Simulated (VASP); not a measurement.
# NiPt (P4/mmm) in VASP: further runs

NiPt is run at these levels: PBEsol; tasks: single point.

Everything below comes from runs of VASP 6.6.1. Logs are shortened: lines on timing, memory, paths and dates and some standing lists are left out, and cuts for length are marked.

## (1) The cell of the first run

The structure is tetragonal, space group P4/mmm (No. 123). Conventional cell: a = 2.710 Å, b = 2.710 Å, c = 3.578 Å, α = 90.00°, β = 90.00°, γ = 90.00°. Ni (site symmetry 4/mmm) has 8 Pt at 2.62 Å and 6 Ni at 2.71 to 3.58 Å within 3.6 Å. Pt (site symmetry 4/mmm) has 8 Ni at 2.62 Å and 6 Pt at 2.71 to 3.58 Å within 3.6 Å.

## (2) Single point, PBEsol, collinear spin, zero start

INCAR reads:

```
SYSTEM = NiPt
PREC = Accurate ; ENCUT = 520
EDIFF = 1E-6 ; ISMEAR = -1
SIGMA = 0.1 ; LREAL = .FALSE.
LASPH = .TRUE. ; NELM = 150
ALGO = Normal ; ISIF = 2
LWAVE = .FALSE. ; LCHARG = .FALSE.
ISPIN = 2 ; MAGMOM = 0 0
LORBIT = 11 ; NUPDOWN = 0.0
LMAXMIX = 4 ; GGA = PS
NBANDS = 21
```

KPOINTS reads:

```
regular mesh
0
G
  12 12 9
  0 0 0
```

POSCAR reads:

```
NiPt
1.0
    2.7099400000      0.0000000000      0.0000000000
    0.0000000000      2.7099400000      0.0000000000
    0.0000000000      0.0000000000      3.5783200000
Ni Pt
1 1
Direct
    0.5000000000      0.5000000000      0.5000000000
    0.0000000000      0.0000000000      0.0000000000
```

Potentials or basis: VASP PAW PBE potentials, release 64 (Ni, Pt).

Started as:

```sh
> cat potpaw_PBE.64/Ni/POTCAR potpaw_PBE.64/Pt/POTCAR > POTCAR
> mpirun -np 1 vasp_std > vasp.out
```

OUTCAR:

```text
SYSTEM = NiPt
   PREC = Accurate
   ENCUT = 520
   EDIFF = 1E-6
   ISMEAR = -1
   LREAL = .FALSE.
   LASPH = .TRUE.
   NELM = 150
   ISIF = 2
   ISPIN = 2
   LORBIT = 11
   NUPDOWN = 0.0
   GGA = PS

 ion  position               nearest neighbor table
   1  0.500  0.500  0.500-   2 2.62   2 2.62   2 2.62   2 2.62   2 2.62   2 2.62   2 2.62   2 2.62

   2  0.000  0.000  0.000-   1 2.62   1 2.62   1 2.62   1 2.62   1 2.62   1 2.62   1 2.62   1 2.62

  LATTYP: Found a simple tetragonal cell.
 ALAT       =     2.7099400000
 C/A-ratio  =     1.3204425190

  Lattice vectors:

 A1 = (   2.7099400000,   0.0000000000,   0.0000000000)
 A2 = (   0.0000000000,   2.7099400000,   0.0000000000)
 A3 = (   0.0000000000,   0.0000000000,   3.5783200000)

Analysis of symmetry for initial positions (statically):
=====================================================================
 Subroutine PRICEL returns:
 Original cell was already a primitive cell.

 Routine SETGRP: Setting up the symmetry group for a
 simple tetragonal supercell.

 Subroutine GETGRP returns: Found 16 space group operations
 (whereof 16 operations were pure point group operations)
 out of a pool of 16 trial point group operations.

The static configuration has the point symmetry D_4h.

Analysis of symmetry for dynamics (positions and initial velocities):
=====================================================================
 Subroutine PRICEL returns:
 Original cell was already a primitive cell.

 Routine SETGRP: Setting up the symmetry group for a
 simple tetragonal supercell.

 Subroutine GETGRP returns: Found 16 space group operations
 (whereof 16 operations were pure point group operations)
 out of a pool of 16 trial point group operations.

The dynamic configuration has the point symmetry D_4h.

Analysis of structural, dynamic, and magnetic symmetry:
=====================================================================
 Subroutine PRICEL returns:
 Original cell was already a primitive cell.

 Routine SETGRP: Setting up the symmetry group for a
 simple tetragonal supercell.

 Subroutine GETGRP returns: Found 16 space group operations
 (whereof 16 operations were pure point group operations)
 out of a pool of 16 trial point group operations.

The overall configuration has the point symmetry D_4h.

 Subroutine INISYM returns: Found 16 space group operations
 (whereof 16 operations are pure point group operations),
 and found     1 'primitive' translations

[... 115 lines left out ...]
  volume/ion in A,a.u.               =      13.14        88.67
  Fermi-wavevector in a.u.,A,eV,Ry     =   1.494693  2.824560 30.396871  2.234107
  Thomas-Fermi vector in A             =   2.606933
   LORBIT       =     11    0 simple, 1 ext, 2 COOP (PROOUT), +10 PAW based schemes
   GGA     = PS    functional components
   LHFCALC =     F    Hartree Fock is set to
   AEXX    =    0.0000 exact exchange contribution
   IVDW    =     0    specifies the selected vdW correction
   LEPSILON=     F    determine dielectric tensor
   LRPA    =     F    only Hartree local field effects (RPA)
 spin polarized calculation
  energy-cutoff  :      520.00
  volume of cell :       26.28
 maximum number of plane-waves:       718
   NGX = 11   NGY = 11   NGZ = 13

 number of electron      20.0000010 magnetization      -0.0000000

 number of electron      20.0000010 magnetization       0.0000000

 Free energy of the ion-electron system (eV)
  ---------------------------------------------------
  ext. energy  EPLUGINS =         0.00000000
  ---------------------------------------------------
  free energy    TOTEN  =       -13.30876919 eV

  energy without entropy =      -13.18426503  energy(sigma->0) =      -13.24651711

 E-fermi :  10.0731     XC(G=0): -13.4652

 val. band max:       10.0692451983   @ k =   0.0000   0.0000   0.1111
 cond. band min:      10.0741645150   @ k =   0.3333   0.1667   0.0000
 fundamental gap:      0.0049193167
 Fermi energy:        10.0731183442

 spin component 1

 k-point     1 :       0.0000    0.0000    0.0000
  band No.  band energies     occupation
      1       0.3796      1.00000
      2       4.0620      1.00000
      3       4.1281      1.00000
      4       7.2536      1.00000
      5       7.2536      1.00000
      6       8.2317      1.00000
[... 565 lines left out ...]
     20      32.1905      0.00000
     21      34.3260      0.00000

 [... further k-points ...]

 spin component 2

 k-point     1 :       0.0000    0.0000    0.0000
  band No.  band energies     occupation
      1       0.3796      1.00000
      2       4.0620      1.00000
      3       4.1281      1.00000
      4       7.2536      1.00000
      5       7.2536      1.00000
      6       8.2317      1.00000
[... 565 lines left out ...]
     20      32.1905      0.00000
     21      34.3260      0.00000

 [... further k-points ...]

------------------------ aborting loop because EDIFF is reached ----------------------------------------

  FORCE on cell =-STRESS in cart. coord.  units (eV):
  Direction    XX          YY          ZZ          XY          YZ          ZX
  --------------------------------------------------------------------------------------
  -------------------------------------------------------------------------------------
  Total       -1.1945529     -1.1945529     -1.0122987      0.0000000      0.0000000      0.0000000
  in kB      -72.8311972    -72.8311972    -61.7192621      0.0000000      0.0000000      0.0000000
  external PRESSURE =     -69.1272188 kB  Pullay stress =       0.0000000 kB

 VOLUME and BASIS-vectors are now :
 -----------------------------------------------------------------------------
  energy-cutoff  :      520.00
  volume of cell :       26.28
      direct lattice vectors                 reciprocal lattice vectors
     2.709940000  0.000000000  0.000000000     0.369011860  0.000000000  0.000000000
     0.000000000  2.709940000  0.000000000     0.000000000  0.369011860  0.000000000
     0.000000000  0.000000000  3.578320000     0.000000000  0.000000000  0.279460753

 POSITION                                       TOTAL-FORCE (eV/Angst)
 -----------------------------------------------------------------------------------
      1.35497      1.35497      1.78916         0.000000      0.000000      0.000000
      0.00000      0.00000      0.00000         0.000000      0.000000      0.000000
 -----------------------------------------------------------------------------------
    total drift:                               -0.000000      0.000000      0.000000

  FREE ENERGIE OF THE ION-ELECTRON SYSTEM (eV)
  ---------------------------------------------------
  free  energy   TOTEN  =       -13.3087691874 eV

  energy  without entropy=      -13.1842650290  energy(sigma->0) =      -13.24651711

 total charge

# of ion       s       p       d       tot
------------------------------------------
    1        0.437   0.464   8.328   9.228
    2        0.694   0.639   8.025   9.358
--------------------------------------------------
tot          1.131   1.103  16.352  18.587

 magnetization (x)

# of ion       s       p       d       tot
------------------------------------------
    1        0.000   0.000  -0.000  -0.000
    2       -0.000  -0.000  -0.000  -0.000
--------------------------------------------------
tot         -0.000  -0.000  -0.000  -0.000
```

OSZICAR:

```text
N       E                     dE             d eps       ncg     rms          rms(c)
DAV:   1     0.106405718126E+03    0.10641E+03   -0.93463E+03 12368   0.115E+03
DAV:   2    -0.997852631958E+01   -0.11638E+03   -0.10694E+03 12265   0.242E+02
DAV:   3    -0.148490581884E+02   -0.48705E+01   -0.47151E+01 13555   0.526E+01
DAV:   4    -0.149106740590E+02   -0.61616E-01   -0.61566E-01 13532   0.534E+00
DAV:   5    -0.149121601270E+02   -0.14861E-02   -0.14860E-02 13984   0.896E-01    0.167E+01
DAV:   6    -0.162192130512E+02   -0.13071E+01   -0.10772E+01 13504   0.720E+01    0.177E+01
DAV:   7    -0.134343353293E+02    0.27849E+01   -0.54571E+00 14985   0.678E+01    0.665E+00
DAV:   8    -0.133178633498E+02    0.11647E+00   -0.31035E-01 17037   0.857E+00    0.194E+00
DAV:   9    -0.133112634367E+02    0.65999E-02   -0.18039E-02 14951   0.178E+00    0.845E-01
DAV:  10    -0.133089369031E+02    0.23265E-02   -0.30609E-03 15372   0.138E+00    0.214E-01
DAV:  11    -0.133087711774E+02    0.16573E-03   -0.31204E-04 18009   0.349E-01    0.664E-02
DAV:  12    -0.133087703405E+02    0.83690E-06   -0.18801E-05 13984   0.330E-02    0.169E-02
DAV:  13    -0.133087692904E+02    0.10501E-05   -0.70971E-07  8345   0.177E-02    0.455E-03
DAV:  14    -0.133087691874E+02    0.10299E-06   -0.25195E-07  7245   0.883E-03
   1 F= -.13308769E+02 E0= -.13246517E+02  d E =-.124504E+00  mag=    -0.0000
```

Run time: 72 s. Hardware: 1 thread of Intel Xeon 6975P-C (Granite Rapids), shared host; peak memory 0.23 GiB.

Results:

```yaml
Free_energy: -13.3088 eV
Pressure: -6.9 GPa
Net_moment: 0.00 μB per cell
Valence_electrons_inside_the_program's_atomic_spheres: Ni 9.23; Pt 9.36
```

Caveat: the cell stands under tension; the PAW data sets were made with another functional, which shifts forces and pressure a little; spin-orbit coupling is left out, which moves the levels of the heavy elements; the total moment is fixed, so each spin has its own Fermi level.

## (3) Single point, PBEsol, collinear spin, ferromagnetic start

INCAR reads:

```
PREC     = Accurate       # precision mode
ENCUT    = 520            # plane-wave cutoff, eV
EDIFF    = 1E-6           # SCF threshold, eV
ISMEAR   = -1             # smearing method
SIGMA    = 0.1            # smearing width, eV
LREAL    = False          # projectors in reciprocal space
LASPH    = True           # aspherical terms in the spheres
NELM     = 150            # most SCF steps
ALGO     = Normal         # electronic algorithm
ISIF     = 2              # what is computed and relaxed
LWAVE    = False          # write WAVECAR
LCHARG   = True           # write CHGCAR
ISPIN    = 2              # spin polarisation
MAGMOM   = 0.32 0.13      # initial moments
LORBIT   = 11             # projections on sites
NUPDOWN  = 0.4            # fixed moment
LMAXMIX  = 4              # l up to which the mixer works
GGA      = PS             # functional
LELF     = True           # ELF
LVHAR    = True         
NBANDS   = 21             # bands
```

KPOINTS reads:

```
regular mesh
0
Gamma
  12 12 9
```

POSCAR is that of step 2.

Potentials or basis: VASP PAW PBE potentials, release 64 (Ni, Pt).

Started as:

```sh
> cat potpaw_PBE.64/Ni/POTCAR potpaw_PBE.64/Pt/POTCAR > POTCAR
> mpirun -np 1 vasp_std > vasp.out
```

Wall time 68 s (1 thread of Intel Xeon 6975P-C (Granite Rapids), shared host); peak memory 0.23 GiB.

It converged, with:

* Free energy: -13.3115 eV
* Pressure: -6.7 GPa
* Net moment: 0.40 μB per cell
* Site moments: Ni +0.29; Pt +0.12 μB
* Valence electrons inside the program's atomic spheres: Ni 9.23; Pt 9.36

Stress tensor (GPa, compression positive):
```
-7.13  0.00  0.00
 0.00 -7.13  0.00
 0.00  0.00 -5.83
```

Caveat: the cell stands under tension; the PAW data sets were made with another functional, which shifts forces and pressure a little; spin-orbit coupling is left out, which moves the levels of the heavy elements; the total moment is fixed, so each spin has its own Fermi level and the state may be an excited one.

## (4) Single point, PBEsol, collinear spin, ferromagnetic start

INCAR reads:

```
SYSTEM = NiPt
ALGO = Normal
EDIFF = 1E-6
ENCUT = 520
GGA = PS
ISIF = 2
ISMEAR = -1
ISPIN = 2
LASPH = .True.
LCHARG = .True.
LELF = .True.
LMAXMIX = 4
LORBIT = 11
LREAL = .False.
LVHAR = .True.
LWAVE = .False.
MAGMOM = 0.71 0.31
NBANDS = 21
NELM = 150
NUPDOWN = 0.9
PREC = Accurate
SIGMA = 0.1
```

KPOINTS reads:

```
k-points
0
Gamma
  12 12 9
  0 0 0
```

POSCAR is that of step 3.

Potentials or basis: VASP PAW PBE potentials, release 64 (Ni, Pt).

Started as:

```sh
> cat potpaw_PBE.64/Ni/POTCAR potpaw_PBE.64/Pt/POTCAR > POTCAR
> mpirun -np 1 vasp_std > vasp.out
```

OUTCAR:

```text
SYSTEM = NiPt
   EDIFF = 1E-6
   ENCUT = 520
   GGA = PS
   ISIF = 2
   ISMEAR = -1
   ISPIN = 2
   LASPH = .True.
   LORBIT = 11
   LREAL = .False.
   NELM = 150
   NUPDOWN = 0.9
   PREC = Accurate

 ion  position               nearest neighbor table
   1  0.500  0.500  0.500-   2 2.62   2 2.62   2 2.62   2 2.62   2 2.62   2 2.62   2 2.62   2 2.62

   2  0.000  0.000  0.000-   1 2.62   1 2.62   1 2.62   1 2.62   1 2.62   1 2.62   1 2.62   1 2.62

  LATTYP: Found a simple tetragonal cell.
 ALAT       =     2.7099400000
 C/A-ratio  =     1.3204425190

  Lattice vectors:

 A1 = (   2.7099400000,   0.0000000000,   0.0000000000)
 A2 = (   0.0000000000,   2.7099400000,   0.0000000000)
 A3 = (   0.0000000000,   0.0000000000,   3.5783200000)
[... 1367 lines left out ...]
  energy-cutoff  :      520.00
  volume of cell :       26.28
      direct lattice vectors                 reciprocal lattice vectors
     2.709940000  0.000000000  0.000000000     0.369011860  0.000000000  0.000000000
     0.000000000  2.709940000  0.000000000     0.000000000  0.369011860  0.000000000
     0.000000000  0.000000000  3.578320000     0.000000000  0.000000000  0.279460753

 POSITION                                       TOTAL-FORCE (eV/Angst)
 -----------------------------------------------------------------------------------
      1.35497      1.35497      1.78916         0.000000      0.000000      0.000000
      0.00000      0.00000      0.00000         0.000000      0.000000      0.000000
 -----------------------------------------------------------------------------------
    total drift:                               -0.000000      0.000000      0.000000

  FREE ENERGIE OF THE ION-ELECTRON SYSTEM (eV)
  ---------------------------------------------------
  free  energy   TOTEN  =       -13.3163825969 eV

  energy  without entropy=      -13.2100967915  energy(sigma->0) =      -13.26323969

 total charge

# of ion       s       p       d       tot
------------------------------------------
    1        0.440   0.467   8.312   9.219
    2        0.694   0.639   8.035   9.369
--------------------------------------------------
tot          1.134   1.105  16.348  18.587

 magnetization (x)

# of ion       s       p       d       tot
------------------------------------------
    1       -0.001  -0.007   0.637   0.628
    2       -0.004  -0.017   0.297   0.277
--------------------------------------------------
tot         -0.005  -0.024   0.934   0.905
```

stdout:

```text
POSCAR found type information on POSCAR NiPt
 POSCAR found :  2 types and       2 ions
 scaLAPACK will be used
 -----------------------------------------------------------------------------
|                                                                             |
|                                                                             |
|     You enforced a specific xc type in the INCAR file but a different       |
|     I HOPE YOU KNOW WHAT YOU ARE DOING!                                     |
|                                                                             |
 -----------------------------------------------------------------------------

 LDA part: xc-table for (Slater+PW92), standard interpolation
 POSCAR, INCAR and KPOINTS ok, starting setup
 FFT: planning ... GRIDC
 FFT: planning ... GRID_SOFT
 FFT: planning ... GRID
 WAVECAR not read
 entering main loop
```

Run time: 65 s. Hardware: 1 thread of Intel Xeon 6975P-C (Granite Rapids), shared host; peak memory 0.23 GiB.

Results:

- Free energy: -13.3164 eV
- Pressure: -5.8 GPa
- Net moment: 0.90 μB per cell
- Site moments: Ni +0.63; Pt +0.28 μB
- Valence electrons inside the program's atomic spheres: Ni 9.22; Pt 9.37

Stress tensor (GPa, compression positive):
```
-6.33  0.00  0.00
 0.00 -6.33  0.00
 0.00  0.00 -4.72
```

Caveat: the cell stands under tension; the PAW data sets were made with another functional, which shifts forces and pressure a little; spin-orbit coupling is left out, which moves the levels of the heavy elements; the total moment is fixed, so each spin has its own Fermi level and the state may be an excited one.

## (5) Overview

```csv
spin,fixed moment (μB),pressure (GPa),moment (μB)
"collinear, zero start",0.0,-6.9,0.00
"collinear, ferromagnetic start",0.4,-6.7,0.40
"collinear, ferromagnetic start",0.9,-5.8,0.90
```

Alike in all rows: task single point; level PBEsol; potentials or basis VASP PAW PBE potentials, release 64 (Ni, Pt); cell as given; k mesh 12 × 12 × 9; cutoff (eV) 520; smearing fermi-dirac 0.1 eV.

Caveats: the cell stands under tension; the PAW data sets were made with another functional, which shifts forces and pressure a little; spin-orbit coupling is left out, which moves the levels of the heavy elements; the total moment is fixed, so each spin has its own Fermi level and the state may be an excited one (at least some runs); the total moment is fixed, so each spin has its own Fermi level (at least some runs).

Total energies depend on the potentials used, so only differences within one code and one set of settings carry meaning.
